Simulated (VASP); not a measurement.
## GaNi: cell size against the level of theory

Aim: relax GaNi at several levels and hold each cell against experiment. The levels: PBEsol, LDA, PBE, r2SCAN and PBEsol + D3(BJ). The start is a cell from a database of measured crystal structures.

Program: VASP 6.6.1. Level of theory: PBEsol, spin-polarised from a ferromagnetic start (one magnetic atom a cell); plane waves and PAW (Ga_d, Ni), in the first sound run; inputs show where later runs differ. Results are calculated unless marked as measured.

The database entry behind the starting cell differs from later determinations by our own check (about 0.2 % long), so it need not match the best structure at ambient conditions.

### Step 1. Starting point

Before any relaxation, the start is as follows. The structure is cubic, space group Pm-3m (No. 221). The conventional cell has a = 2.886 Å, b = 2.886 Å, c = 2.886 Å, α = 90.00°, β = 90.00°, γ = 90.00°. Ga has 8 Ni at 2.50 Å nearest. Nearest to Ni lie 8 Ga at 2.50 Å. Farther neighbours are not listed.

### Step 2. Relaxation with PBEsol

Properties are meant for the cell that this level of theory prefers, so cell and atoms are relaxed first (ISIF = 3) until forces and stress are small; EDIFFG sets the threshold. PBEsol restores the gradient expansion of exchange and is tuned for the cells of solids.

Input file INCAR:

```
SYSTEM = GaNi
PREC = Accurate
ENCUT = 520
EDIFF = 1E-06
NELM = 100
ISMEAR = -1
SIGMA = 0.05
LREAL = .FALSE.
ALGO = Normal
GGA = PS
NBANDS = 19
ISPIN = 2
MAGMOM = 0 1
LASPH = .TRUE.
LMAXMIX = 4
LORBIT = 11
LWAVE = .FALSE.
LCHARG = .FALSE.
KPAR = 2
IBRION = 2
NSW = 60
ISIF = 3
EDIFFG = -0.01
```

Input file POSCAR:

```
GaNi
1.0
    2.8860000000      0.0000000000      0.0000000000
    0.0000000000      2.8860000000      0.0000000000
    0.0000000000      0.0000000000      2.8860000000
Ga Ni
1 1
Direct
    0.0000000000      0.0000000000      0.0000000000
    0.5000000000      0.5000000000      0.5000000000
```

Input file KPOINTS:

```
Automatic mesh
0
Gamma
7 7 7
0 0 0
```

PAW data sets: Ga_d and Ni (PBE family, release 64).

Command:

```console
$ mpirun -np 2 vasp_std
```

The program printed:

```text
[banner, memory and clock lines left out]
running    2 mpi-ranks, on    1 nodes
 distrk:  each k-point on    1 cores,    2 groups
 distr:  one band on    1 cores,    1 groups

 POSCAR found type information on POSCAR GaNi
 POSCAR found :  2 types and       2 ions
|                                                                             |
|               ----> ADVICE to this user running VASP <----                  |
|                                                                             |
|     You enforced a specific xc type in the INCAR file but a different       |
|     [... a line on the potential file left out ...]
|     I HOPE YOU KNOW WHAT YOU ARE DOING!                                     |
|                                                                             |

 LDA part: xc-table for (Slater+PW92), standard interpolation
 POSCAR, INCAR and KPOINTS ok, starting setup
 FFT: planning ... GRIDC
 FFT: planning ... GRID_SOFT
 FFT: planning ... GRID
 WAVECAR not read
 entering main loop
       N       E                     dE             d eps       ncg     rms          rms(c)
DAV:   1     0.992540724392E+02    0.99254E+02   -0.11362E+04  1712   0.221E+03
DAV:   2    -0.510013145686E+01   -0.10435E+03   -0.10007E+03  1545   0.314E+02
DAV:   3    -0.112621950266E+02   -0.61621E+01   -0.60982E+01  1704   0.747E+01
DAV:   4    -0.113404460011E+02   -0.78251E-01   -0.78194E-01  1752   0.848E+00
DAV:   5    -0.113425979945E+02   -0.21520E-02   -0.21518E-02  1860   0.132E+00    0.108E+01
DAV:   6    -0.125500614432E+02   -0.12075E+01   -0.22530E+01  1676   0.611E+01    0.131E+01
DAV:   7    -0.103559728026E+02    0.21941E+01   -0.65375E+00  1690   0.427E+01    0.157E+00
DAV:   8    -0.103536483758E+02    0.23244E-02   -0.24653E-01  2198   0.544E+00    0.104E+00
DAV:   9    -0.103413493074E+02    0.12299E-01   -0.32741E-02  1925   0.228E+00    0.385E-01
DAV:  10    -0.103409859611E+02    0.36335E-03   -0.13037E-03  2260   0.433E-01    0.121E-01
DAV:  11    -0.103408364934E+02    0.14947E-03   -0.29471E-04  2272   0.239E-01    0.409E-02
DAV:  12    -0.103408422940E+02   -0.58006E-05   -0.27831E-05  2218   0.785E-02    0.229E-02
DAV:  13    -0.103408421714E+02    0.12258E-06   -0.67885E-06  1815   0.345E-02
   1 F= -.10340842E+02 E0= -.10337291E+02  d E =-.103408E+02  mag=    -0.0000
 curvature:   0.00 expect dE= 0.000E+00 dE for cont linesearch  0.000E+00
 trial: gam= 0.00000 g(F)=  0.000E+00 g(S)=  0.569E-02 ort = 0.000E+00 (trialstep = 0.100E+01)
 search vector abs. value=  0.569E-02
 bond charge predicted
       N       E                     dE             d eps       ncg     rms          rms(c)
DAV:   1    -0.104907072962E+02   -0.14987E+00   -0.14563E+00  1610   0.202E+01    0.312E+00
DAV:   2    -0.105020506626E+02   -0.11343E-01   -0.16106E+00  1697   0.176E+01    0.303E+00
DAV:   3    -0.103529266825E+02    0.14912E+00   -0.59982E-01  1670   0.117E+01    0.734E-01
DAV:   4    -0.103429537409E+02    0.99729E-02   -0.14102E-02  2121   0.163E+00    0.186E-01
DAV:   5    -0.103418278798E+02    0.11259E-02   -0.15976E-03  2222   0.614E-01    0.497E-02
DAV:   6    -0.103418078519E+02    0.20028E-04   -0.84792E-05  2124   0.120E-01    0.223E-02
DAV:   7    -0.103418048827E+02    0.29692E-05   -0.73088E-06  2065   0.363E-02    0.344E-03
DAV:   8    -0.103418046448E+02    0.23787E-06   -0.65137E-07   994   0.786E-03
   2 F= -.10341805E+02 E0= -.10338279E+02  d E =-.962473E-03  mag=    -0.0000
 trial-energy change:   -0.000962  1 .order   -0.000673   -0.005688    0.004342
 step:   0.6084(harm=  0.5671)  dis= 0.00000  next Energy=   -10.342638 (dE=-0.180E-02)
 bond charge predicted
       N       E                     dE             d eps       ncg     rms          rms(c)
DAV:   1    -0.103653834915E+02   -0.23579E-01   -0.22437E-01  1598   0.816E+00    0.120E+00
DAV:   2    -0.103666747684E+02   -0.12913E-02   -0.23825E-01  1703   0.675E+00    0.118E+00
DAV:   3    -0.103445655166E+02    0.22109E-01   -0.97365E-02  1676   0.442E+00    0.310E-01
DAV:   4    -0.103428734766E+02    0.16920E-02   -0.25253E-03  2120   0.726E-01    0.637E-02
DAV:   5    -0.103427089241E+02    0.16455E-03   -0.20008E-04  2112   0.208E-01    0.119E-02
DAV:   6    -0.103427069427E+02    0.19814E-05   -0.74361E-06  1898   0.358E-02    0.492E-03
DAV:   7    -0.103427075713E+02   -0.62858E-06   -0.40529E-07   939   0.819E-03
   3 F= -.10342708E+02 E0= -.10339173E+02  d E =-.186540E-02  mag=    -0.0000
 curvature:  -0.28 expect dE=-0.225E-05 dE for cont linesearch -0.225E-05
 trial: gam= 0.00000 g(F)=  0.597E-64 g(S)=  0.803E-05 ort =-0.214E-03 (trialstep = 0.922E+00)
 search vector abs. value=  0.803E-05
 reached required accuracy - stopping structural energy minimisation
```

It took 11 s on 2 MPI ranks of Intel Xeon 6975P-C (Granite Rapids), shared host; peak memory 0.29 GiB.

Lines that name or quote the potential files are left out of all logs, and their timing lines are given in words.

From OUTCAR (step 2):

```text
ion  position               nearest neighbor table
   1  0.000  0.000  0.000-   2 2.50   2 2.50   2 2.50   2 2.50   2 2.50   2 2.50   2 2.50   2 2.50

  LATTYP: Found a simple cubic cell.
 ALAT       =     2.8860000000

 Subroutine GETGRP returns: Found 48 space group operations
 (whereof 48 operations were pure point group operations)

The static configuration has the point symmetry O_h .

 Found     20 irreducible k-points:

   k-points           NKPTS =     20   k-points in BZ     NKDIM =     20   number of bands    NBANDS=     19

   dimension x,y,z NGX =    24 NGY =   24 NGZ =   24
   dimension x,y,z NGXF=    48 NGYF=   48 NGZF=   48

   ENCUT  =  520.0 eV  38.22 Ry    6.18 a.u.   5.37  5.37  5.37*2*pi/ulx,y,z

   NELECT =      23.0000    total number of electrons

 k-points in reciprocal lattice and weights: Automatic mesh
   0.00000000  0.00000000  0.00000000       0.003
   0.14285714  0.00000000  0.00000000       0.017
   0.28571429  0.00000000  0.00000000       0.017
   0.42857143  0.00000000  0.00000000       0.017
   0.14285714  0.14285714  0.00000000       0.035
   0.28571429  0.14285714  0.00000000       0.070
   0.42857143  0.14285714  0.00000000       0.070
   0.28571429  0.28571429  0.00000000       0.035
   0.42857143  0.28571429  0.00000000       0.070
[...]
0.42857143  0.42857143  0.28571429       0.070
   0.42857143  0.42857143  0.42857143       0.023

 average (electrostatic) potential at core
       1 -60.8115       2 -81.7077

 E-fermi :   9.6657

 spin component 1
 k-point     1 :       0.0000    0.0000    0.0000
  band No.  band energies     occupation
    ...
      7       6.5290      1.00000
      8       6.5290      1.00000
      9       8.0517      1.00000
     10       8.0517      1.00000
     11       8.0517      1.00000
     12      14.4350      0.00000
     13      14.4350      0.00000
     14      14.4350      0.00000
     15      20.1481      0.00000
     16      20.1481      0.00000
    ...

 k-point     2 :       0.1429    0.0000    0.0000
  band No.  band energies     occupation
    ...
      7       6.4449      1.00000
      8       6.5636      1.00000
      9       7.8564      1.00000
     10       7.8564      1.00000
     11       8.0522      1.00000
     12      12.0662      0.00000
     13      15.0602      0.00000
     14      15.0602      0.00000
     15      20.2657      0.00000
     16      20.9317      0.00000
    ...

 k-point     3 :       0.2857    0.0000    0.0000
  band No.  band energies     occupation
    ...
      8       6.6434      1.00000
      9       7.4819      1.00000
     10       7.4819      1.00000
     11       8.0533      1.00000
     12       9.5217      0.94689
     13      16.7174      0.00000
     14      16.7174      0.00000
     15      20.6127      0.00000
     16      21.5122      0.00000
     17      26.0170      0.00000
    ...

 k-point     4 :       0.4286    0.0000    0.0000
  band No.  band energies     occupation
    ...
      8       6.7095      1.00000
      9       7.2260      1.00000
     10       7.2260      1.00000
     11       8.0541      1.00000
     12       8.8829      1.00000
     13      19.0008      0.00000
     14      19.0008      0.00000
     15      21.0560      0.00000
     16      22.5313      0.00000
     17      22.5999      0.00000
    ...

 k-point     5 :       0.1429    0.1429    0.0000
  band No.  band energies     occupation
    ...
      7       6.4885      1.00000
      8       6.5286      1.00000
      9       7.6262      1.00000
     10       7.7919      1.00000
     11       7.9704      1.00000
     12      12.3564      0.00000
     13      12.8144      0.00000
     14      15.6276      0.00000
     15      20.6997      0.00000
     16      23.4785      0.00000
    ...

 k-point     6 :       0.2857    0.1429    0.0000
  band No.  band energies     occupation
    ...
      7       5.7078      1.00000
      8       6.6472      1.00000
      9       7.3155      1.00000
     10       7.5191      1.00000
     11       7.9551      1.00000
     12       9.7967      0.06791
     13      13.9701      0.00000
     14      17.1633      0.00000
     15      21.0515      0.00000
     16      22.2957      0.00000
    ...

  Total        0.0105311      0.0105311      0.0105311     -0.0000000     -0.0000000      0.0000000
  in kB        0.7106673      0.7106673      0.7106673     -0.0000000     -0.0000000      0.0000000
  external PRESSURE =       0.7106673 kB  Pullay stress =       0.0000000 kB

  energy-cutoff  :      520.00
  volume of cell :       23.74
      direct lattice vectors                 reciprocal lattice vectors
     2.874126625 -0.000000000  0.000000000     0.347931783  0.000000000  0.000000000
    -0.000000000  2.874126625  0.000000000     0.000000000  0.347931783  0.000000000
    -0.000000000 -0.000000000  2.874126625    -0.000000000 -0.000000000  0.347931783

 POSITION                                       TOTAL-FORCE (eV/Angst)
 -----------------------------------------------------------------------------------
      0.00000      0.00000      0.00000         0.000000      0.000000      0.000000
      1.43706      1.43706      1.43706        -0.000000     -0.000000      0.000000
 -----------------------------------------------------------------------------------
    total drift:                                0.000000      0.000000     -0.000000

  FREE ENERGIE OF THE ION-ELECTRON SYSTEM (eV)
  ---------------------------------------------------
  free  energy   TOTEN  =       -10.3427075713 eV

  energy  without entropy=      -10.3356382245  energy(sigma->0) =      -10.33917290

 reached required accuracy - stopping structural energy minimisation

 total charge
# of ion       s       p       d       tot
------------------------------------------
    1        0.842   0.882  10.045  11.768
    2        0.441   0.489   8.509   9.439
--------------------------------------------------
tot          1.283   1.370  18.553  21.207

 magnetization (x)
# of ion       s       p       d       tot
------------------------------------------
    1        0.000   0.000   0.000   0.000
    2       -0.000  -0.000  -0.000  -0.000
--------------------------------------------------
tot          0.000  -0.000  -0.000  -0.000

[... 4 further parts left out ...]
```

CONTCAR:

```
GaNi
   1.00000000000000
     2.8741266254547124   -0.0000000000000000    0.0000000000000000
    -0.0000000000000000    2.8741266254547124    0.0000000000000000
    -0.0000000000000000   -0.0000000000000000    2.8741266254547124
  Ga              Ni
     1     1
Direct
     0.0000000000000000    0.0000000000000000    0.0000000000000000
     0.5000000000000000    0.5000000000000000    0.5000000000000000
```

The moments of the start collapse, so the state is non-magnetic; other starts or orders were not tried. The k-mesh is coarse for a metal. The PAW data sets were made with PBE, which is usual practice but a small mismatch for other functionals. The run keeps the 48 symmetry operations of its start, so it cannot find a distortion of lower symmetry.

The steps of the relaxation:

```
step  energy less that of the first step (eV)  largest force (eV/Å)  pressure (GPa)  volume (Å³)
   1                                   0.0000                0.0000           -1.87        24.04
   2                                  -0.0010                0.0000            1.46        23.55
   3                                  -0.0019                0.0000            0.07        23.74
```

| conventional cell, symmetrised | before | after | change |
| --- | --- | --- | --- |
| a (Å) | 2.886 | 2.874 | -0.4 % |
| b (Å) | 2.886 | 2.874 | -0.4 % |
| c (Å) | 2.886 | 2.874 | -0.4 % |
| volume (Å³/atom) | 12.02 | 11.87 | -1.2 % |

Final coordinates:

```cif
data_structure
_symmetry_space_group_name_H-M 'P 1'
_symmetry_Int_Tables_number 1
_cell_length_a 2.8741
_cell_length_b 2.8741
_cell_length_c 2.8741
_cell_angle_alpha 90.000
_cell_angle_beta 90.000
_cell_angle_gamma 90.000
_cell_volume 23.74
loop_
_atom_site_label
_atom_site_type_symbol
_atom_site_fract_x
_atom_site_fract_y
_atom_site_fract_z
_atom_site_occupancy
Ga1 Ga 0.00000 0.00000 0.00000 1
Ni2 Ni 0.50000 0.50000 0.50000 1
```

This step gave:

| Property | Result |
| --- | --- |
| electrons | 23 |
| bands | 19 |
| irreducible k-points | 20 |
| symmetry operations | 48 |
| free energy (TOTEN) | -10.34 eV |
| energy at zero smearing | -10.34 eV |
| Fermi energy | 9.666 eV |
| pressure | 0.07107 GPa |
| metallic | yes |
| SCF cycles over all ionic steps | 28 |

The spin moment in the PAW sphere vanishes on all atoms.

It ends with forces that vanish by symmetry and a pressure of 0.07 GPa. The volume lies -1.2 % from that of the database's start, which holds the thermal and zero-point expansion of its experiment. The conventional cell has a = 2.874 Å.

(Part 1 of 3 ends here.)

[Lines on the potential files, build, host, timing and source positions are cut from VASP's logs without a mark.]

[Logs are printed without paths, hosts, clocks, repeated set-up lines and the standing remarks that a program may print on its own settings, such as how far it seeks lower states.]

[Hosts, paths, dates, database ids (printed as entryN), source tags and the programs' standing remarks are cut or masked in the printed files.]

[A measured line is paired with the nearest computed mode of its activity, which favours agreement.]

[In band tables of VASP the shares of atoms and orbitals are scaled to a sum of 1 inside the atoms' spheres.]
